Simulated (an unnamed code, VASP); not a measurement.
## Cross-check of CdF2 between VASP and the unnamed code

Aim: how closely do two programs agree when they are given the same cell, functional and k mesh? The cell is taken from a series of runs on this material, whose earlier steps may have relaxed, scaled, displaced or heated it; both programs get it as it stands.

Program: the unnamed code. Level of theory: plane waves, with VASP 6.6.1 beside it; LDA. Results are calculated unless marked as measured.

**1. Starting point**

The structure is cubic, space group Fm-3m (No. 225). The conventional cell has a = 5.307 Å, b = 5.307 Å, c = 5.307 Å, α = 90.00°, β = 90.00°, γ = 90.00°. Nearest to Cd lie 8 F at 2.30 Å. Nearest to F lie 4 Cd at 2.30 Å. Farther neighbours and most contacts between anions are not listed.

As a file:

```cif
data_structure
_symmetry_space_group_name_H-M 'Fm-3m'
_symmetry_Int_Tables_number 225
_cell_length_a 5.3075
_cell_length_b 5.3075
_cell_length_c 5.3075
_cell_angle_alpha 90.000
_cell_angle_beta 90.000
_cell_angle_gamma 90.000
_cell_volume 149.51
loop_
_atom_site_label
_atom_site_type_symbol
_atom_site_symmetry_multiplicity
_atom_site_Wyckoff_symbol
_atom_site_fract_x
_atom_site_fract_y
_atom_site_fract_z
_atom_site_occupancy
Cd1 Cd 4 a 0.00000 0.00000 0.00000 1
F1 F 8 c 0.75000 0.25000 0.75000 1
```

**2. VASP: zone-centre phonons, LDA**

Second derivatives magnify differences that forces hide, and they need a tight electronic threshold.

Lines of VASP's logs that name or quote its potential files are left out.

Contents of INCAR:

```
SYSTEM = CdF2
PREC = Accurate
ENCUT = 600
EDIFF = 1E-08
NELM = 120
ISMEAR = 0
SIGMA = 0.01
LREAL = .FALSE.
ALGO = Normal
GGA = CA
NBANDS = 19
LORBIT = 11
LWAVE = .FALSE.
LCHARG = .FALSE.
ISIF = 2
IBRION = 8
LEPSILON = .TRUE.
LASPH = .TRUE.
GGA_COMPAT = .FALSE.
EFERMI = MIDGAP
KPAR = 2
```

Contents of POSCAR:

```
CdF2
1.0
   -2.6537491500      0.0000000000      2.6537491500
    0.0000000000      2.6537491500      2.6537491500
   -2.6537491500      2.6537491500      0.0000000000
Cd F
1 2
Direct
    0.0000000000      0.0000000000      0.0000000000
    0.7500000000      0.7500000000      0.7500000000
    0.2500000000      0.2500000000      0.2500000000
```

Contents of KPOINTS:

```
Automatic mesh
0
Gamma
8 8 8
0 0 0
```

PAW data sets: Cd and F (LDA family, release 64).

Launch:

```bash
$ mpirun -np 2 vasp_std
```

The program printed:

```text
[banner, memory and clock lines left out]
running    2 mpi-ranks, on    1 nodes
 distrk:  each k-point on    1 cores,    2 groups
 distr:  one band on    1 cores,    1 groups

 POSCAR found type information on POSCAR CdF
 POSCAR found :  2 types and       3 ions
 LDA part: xc-table for (Slater(with rela. corr.)+CA(PZ))
 , standard interpolation
 POSCAR, INCAR and KPOINTS ok, starting setup
 FFT: planning ... GRIDC
 FFT: planning ... GRID_SOFT
 FFT: planning ... GRID
 WAVECAR not read
 entering main loop
       N       E                     dE             d eps       ncg     rms          rms(c)
DAV:   1     0.214799053763E+03    0.21480E+03   -0.17056E+04  1126   0.157E+03
DAV:   2    -0.449725637938E+01   -0.21930E+03   -0.21048E+03  1170   0.376E+02
DAV:   3    -0.142076638202E+02   -0.97104E+01   -0.96819E+01  1232   0.868E+01
DAV:   4    -0.142533106523E+02   -0.45647E-01   -0.45643E-01  1192   0.610E+00
DAV:   5    -0.142534811312E+02   -0.17048E-03   -0.17048E-03  1213   0.343E-01    0.107E+01
DAV:   6    -0.127616167263E+02    0.14919E+01   -0.37308E+00  1420   0.365E+01    0.809E+00
DAV:   7    -0.127715394882E+02   -0.99228E-02   -0.68401E-01  1135   0.813E+00    0.465E+00
DAV:   8    -0.127475878480E+02    0.23952E-01   -0.13230E-01  1147   0.346E+00    0.679E-01
DAV:   9    -0.127394262055E+02    0.81616E-02   -0.28100E-02  1381   0.226E+00    0.881E-02
DAV:  10    -0.127396993037E+02   -0.27310E-03   -0.27533E-03  1135   0.540E-01    0.661E-02
DAV:  11    -0.127397153829E+02   -0.16079E-04   -0.62953E-05  1213   0.124E-01    0.301E-02
DAV:  12    -0.127397124569E+02    0.29259E-05   -0.23461E-05  1132   0.478E-02    0.130E-02
DAV:  13    -0.127397125931E+02   -0.13616E-06   -0.19475E-06  1177   0.194E-02    0.170E-03
DAV:  14    -0.127397125921E+02    0.97680E-09   -0.16003E-07  1189   0.447E-03    0.106E-03
DAV:  15    -0.127397125826E+02    0.94765E-08   -0.24946E-08   906   0.181E-03
   1 F= -.12739713E+02 E0= -.12739713E+02  d E =0.000000E+00
 Linear response reoptimize wavefunctions to high precision
DAV:   1    -0.127397125828E+02   -0.14006E-09   -0.16984E-09   665   0.423E-04
DAV:   2    -0.127397125827E+02    0.72760E-10   -0.96384E-11   575   0.108E-04
 Linear response G [H, r] |phi>, progress :
  Direction:   1
       N       E                     dE             d eps       ncg     rms
RMM:   1    -0.106828850899E+03   -0.10683E+03    0.47135E+01  2188   0.865E+01
RMM:   2    -0.104216788518E+03    0.26121E+01   -0.35549E+00  1730   0.174E+01
RMM:   3    -0.104223907204E+03   -0.71187E-02   -0.13060E-02  1867   0.977E-01
RMM:   4    -0.104223945907E+03   -0.38702E-04   -0.67350E-05  1914   0.663E-02
RMM:   5    -0.104223946062E+03   -0.15490E-06    0.16326E-06  1998   0.632E-03
RMM:   6    -0.104223946071E+03   -0.98017E-08    0.22263E-06  1918   0.869E-04
RMM:   7    -0.104223946129E+03   -0.57608E-07    0.89938E-06  1124   0.401E-04
RMM:   8    -0.104223946698E+03   -0.56955E-06    0.12578E-04   916   0.378E-04
RMM:   9    -0.104223946044E+03    0.65487E-06    0.31582E-04   935   0.376E-04
RMM:  10    -0.104223945845E+03    0.19887E-06    0.21173E-04   890   0.376E-04
 Linear response G [H, r] |phi>, progress :
  Direction:   2
       N       E                     dE             d eps       ncg     rms
RMM:   1    -0.107905873365E+03   -0.10791E+03    0.52239E+01  2223   0.882E+01
RMM:   2    -0.105701702736E+03    0.22042E+01   -0.38791E+00  1736   0.180E+01
RMM:   3    -0.105708082033E+03   -0.63793E-02   -0.14353E-02  1867   0.102E+00
RMM:   4    -0.105708118286E+03   -0.36254E-04   -0.74355E-05  1923   0.707E-02
RMM:   5    -0.105708118547E+03   -0.26064E-06    0.14692E-06  2008   0.706E-03
RMM:   6    -0.105708118557E+03   -0.10136E-07    0.22671E-06  1958   0.929E-04
RMM:   7    -0.105708118568E+03   -0.10451E-07    0.28496E-06  1154   0.406E-04
RMM:   8    -0.105708118233E+03    0.33405E-06   -0.19565E-04   954   0.380E-04
RMM:   9    -0.105708118555E+03   -0.32152E-06   -0.11590E-04   940   0.377E-04
RMM:  10    -0.105708118719E+03   -0.16376E-06   -0.20494E-04   912   0.382E-04
 Linear response G [H, r] |phi>, progress :
  Direction:   3
       N       E                     dE             d eps       ncg     rms
RMM:   1    -0.103386794987E+03   -0.10339E+03    0.10779E+02  2219   0.896E+01
RMM:   2    -0.102438877527E+03    0.94792E+00   -0.41448E+00  1696   0.183E+01
RMM:   3    -0.102445982843E+03   -0.71053E-02   -0.13925E-02  1866   0.979E-01
RMM:   4    -0.102446010000E+03   -0.27157E-04   -0.76372E-05  1894   0.674E-02
RMM:   5    -0.102446010168E+03   -0.16848E-06   -0.69918E-07  1930   0.625E-03
RMM:   6    -0.102446010172E+03   -0.42740E-08   -0.10907E-09  1841   0.567E-04
 Linear response to external field (no local field effect), progress :
  Direction:   1
       N       E                     dE             d eps       ncg     rms          rms(c)
RMM:   1    -0.202940384730E+00   -0.20294E+00   -0.61690E-01  2137   0.254E+00
RMM:   2    -0.209773094291E+00   -0.68327E-02   -0.30813E-03  1712   0.386E-01
RMM:   3    -0.209782506861E+00   -0.94126E-05   -0.14119E-05  1800   0.286E-02
RMM:   4    -0.209782570650E+00   -0.63789E-07   -0.86468E-08  1797   0.204E-03
RMM:   5    -0.209782570736E+00   -0.85623E-10   -0.86937E-10  1493   0.170E-04
 change of polarisation eV/A/(eV/A) component  1 :     0.420    -0.055     0.049
[...]
RMM:   1    -0.197612606958E+00   -0.19761E+00   -0.59254E-01  4254   0.250E+00
RMM:   2    -0.204327860339E+00   -0.67153E-02   -0.32849E-03  3457   0.404E-01    0.692E-01
RMM:   3    -0.198846184706E+00    0.54817E-02   -0.26464E-03  3222   0.387E-01    0.384E-01
RMM:   4    -0.201933072488E+00   -0.30869E-02   -0.41190E-03  3291   0.493E-01    0.466E-02
RMM:   5    -0.202746272821E+00   -0.81320E-03   -0.11029E-04  3609   0.844E-02    0.712E-03
RMM:   6    -0.202811426545E+00   -0.65154E-04   -0.72957E-07  3619   0.682E-03    0.329E-03
RMM:   7    -0.202841100287E+00   -0.29674E-04   -0.14576E-07  3545   0.269E-03    0.353E-04
RMM:   8    -0.202841442234E+00   -0.34195E-06    0.48275E-09  3509   0.382E-04    0.162E-04
RMM:   9    -0.202840819809E+00    0.62242E-06   -0.46893E-09  2901   0.147E-04    0.252E-05
RMM:  10    -0.202840720728E+00    0.99081E-07   -0.67962E-12  1285   0.354E-05    0.986E-06
 change of polarisation eV/A/(eV/A) component  1 :     0.389    -0.024     0.014
 dielectric tensor                  component  1 :     2.883    -0.114     0.066
 Linear response to external field, progress :
  Direction:   2
       N       E                     dE             d eps       ncg     rms          rms(c)
RMM:   1    -0.197787094400E+00   -0.19779E+00   -0.59428E-01  4237   0.249E+00
RMM:   2    -0.204327230261E+00   -0.65401E-02   -0.32439E-03  3450   0.401E-01    0.692E-01
RMM:   3    -0.198845918840E+00    0.54813E-02   -0.26461E-03  3212   0.387E-01    0.384E-01
RMM:   4    -0.201932708276E+00   -0.30868E-02   -0.41199E-03  3288   0.493E-01    0.466E-02
RMM:   5    -0.202746890432E+00   -0.81418E-03   -0.11010E-04  3600   0.844E-02    0.713E-03
RMM:   6    -0.202811263802E+00   -0.64373E-04   -0.76305E-07  3604   0.689E-03    0.328E-03
RMM:   7    -0.202841069412E+00   -0.29806E-04   -0.13972E-07  3541   0.268E-03    0.353E-04
RMM:   8    -0.202841476657E+00   -0.40724E-06    0.21733E-09  3505   0.393E-04    0.155E-04
RMM:   9    -0.202840792166E+00    0.68449E-06   -0.34505E-09  2898   0.145E-04    0.237E-05
RMM:  10    -0.202840720905E+00    0.71260E-07   -0.78788E-12  1278   0.337E-05    0.755E-06
 change of polarisation eV/A/(eV/A) component  2 :    -0.038     0.389     0.015
 dielectric tensor                  component  2 :    -0.183     2.883     0.073
 Linear response to external field, progress :
  Direction:   3
       N       E                     dE             d eps       ncg     rms          rms(c)
RMM:   1    -0.197766324649E+00   -0.19777E+00   -0.59407E-01  4256   0.250E+00
RMM:   2    -0.204328574439E+00   -0.65622E-02   -0.32666E-03  3457   0.403E-01    0.692E-01
RMM:   3    -0.198846094287E+00    0.54825E-02   -0.26442E-03  3221   0.387E-01    0.384E-01
RMM:   4    -0.201933114200E+00   -0.30870E-02   -0.41195E-03  3294   0.493E-01    0.466E-02
RMM:   5    -0.202746221189E+00   -0.81311E-03   -0.11029E-04  3605   0.844E-02    0.712E-03
RMM:   6    -0.202811392513E+00   -0.65171E-04   -0.73076E-07  3616   0.683E-03    0.329E-03
RMM:   7    -0.202841095236E+00   -0.29703E-04   -0.14637E-07  3543   0.269E-03    0.353E-04
RMM:   8    -0.202841432993E+00   -0.33776E-06    0.51639E-09  3499   0.381E-04    0.163E-04
RMM:   9    -0.202840813269E+00    0.61972E-06   -0.47948E-09  2904   0.147E-04    0.253E-05
RMM:  10    -0.202840713678E+00    0.99591E-07   -0.12135E-12  1291   0.359E-05    0.100E-05
RMM:  11    -0.202840689639E+00    0.24039E-07    0.70859E-12  1102   0.399E-05    0.198E-06
 change of polarisation eV/A/(eV/A) component  3 :    -0.008    -0.002     0.389
 dielectric tensor                  component  3 :    -0.041    -0.009     2.883
 Linear response DOF=           2
 Linear response progress:
  Degree of freedom:   1/  2
       N       E                     dE             d eps       ncg     rms          rms(c)
RMM:   1    -0.438463397974E+00   -0.43846E+00   -0.23221E-01  3570   0.326E+00
RMM:   2    -0.433736917359E+00    0.47265E-02   -0.64659E-03  3467   0.584E-01    0.133E-01
RMM:   3    -0.432835906080E+00    0.90101E-03   -0.27521E-04  3658   0.107E-01    0.651E-02
RMM:   4    -0.432122235812E+00    0.71367E-03   -0.12791E-04  3705   0.770E-02    0.148E-02
RMM:   5    -0.432006360427E+00    0.11588E-03   -0.28133E-06  3351   0.132E-02    0.475E-03
RMM:   6    -0.432030551230E+00   -0.24191E-04   -0.34350E-07  3630   0.423E-03    0.554E-04
RMM:   7    -0.432035063494E+00   -0.45123E-05   -0.53157E-09  3757   0.519E-04    0.277E-04
RMM:   8    -0.432035113616E+00   -0.50122E-07   -0.26656E-09  3698   0.317E-04    0.401E-05
RMM:   9    -0.432034883668E+00    0.22995E-06    0.28675E-12  3681   0.877E-05    0.935E-06
RMM:  10    -0.432034873022E+00    0.10645E-07   -0.47062E-11  3717   0.893E-06    0.448E-06
RMM:  11    -0.432034853291E+00    0.19732E-07    0.61771E-11  3581   0.707E-06    0.110E-06
RMM:  12    -0.432034858241E+00   -0.49506E-08   -0.12867E-10  1579   0.744E-07    0.632E-07
 first order change of Fermi-energy   0.62506E-04
 force on displaced ion       1 direction 1 :  -6.422   0.000   0.000
 Born effective charge ion    1 direction 1 :   2.425   0.000   0.000
 Linear response progress:
  Degree of freedom:   2/  2
       N       E                     dE             d eps       ncg     rms          rms(c)
RMM:   1    -0.524941002736E+00   -0.52494E+00    0.67145E-01  6826   0.481E+00
RMM:   2    -0.522819755427E+00    0.21212E-02   -0.43226E-03  5397   0.641E-01    0.143E-01
RMM:   3    -0.523872243017E+00   -0.10525E-02   -0.23930E-04  4899   0.117E-01    0.812E-02
RMM:   4    -0.525161429461E+00   -0.12892E-02   -0.16242E-04  4959   0.871E-02    0.115E-02
RMM:   5    -0.525159655626E+00    0.17738E-05   -0.30952E-06  5788   0.146E-02    0.225E-03
RMM:   6    -0.525132961915E+00    0.26694E-04   -0.75575E-08  5077   0.197E-03    0.786E-04
RMM:   7    -0.525133232700E+00   -0.27078E-06   -0.55432E-09  5929   0.670E-04    0.113E-04
RMM:   8    -0.525133974514E+00   -0.74181E-06   -0.19140E-09  5811   0.110E-04    0.497E-05
RMM:   9    -0.525133915956E+00    0.58558E-07   -0.53215E-10  5866   0.698E-05    0.205E-05
RMM:  10    -0.525133748972E+00    0.16698E-06    0.21772E-11  5979   0.199E-05    0.371E-06
RMM:  11    -0.525133739709E+00    0.92633E-08    0.11618E-10  5431   0.495E-06    0.640E-07
 first order change of Fermi-energy  -0.72044E-04
 force on displaced ion       2 direction 1 :  -5.251   0.000   0.000
 Born effective charge ion    2 direction 1 :  -1.213   0.000   0.000
 Born effective charges drift removed
 Linear response finished
```

[end of part 1 of 2]

[Lines on the potential files, build, host, timing and source positions are cut from VASP's logs without a mark.]

[Logs are printed without paths, hosts, clocks, repeated set-up lines and the standing remarks that a program may print on its own settings, such as how far it seeks lower states.]

[Hosts, paths, dates, database ids (printed as entryN), source tags and the programs' standing remarks are cut or masked in the printed files.]

[VASP runs that did not converge can be left out without a line of their own.]
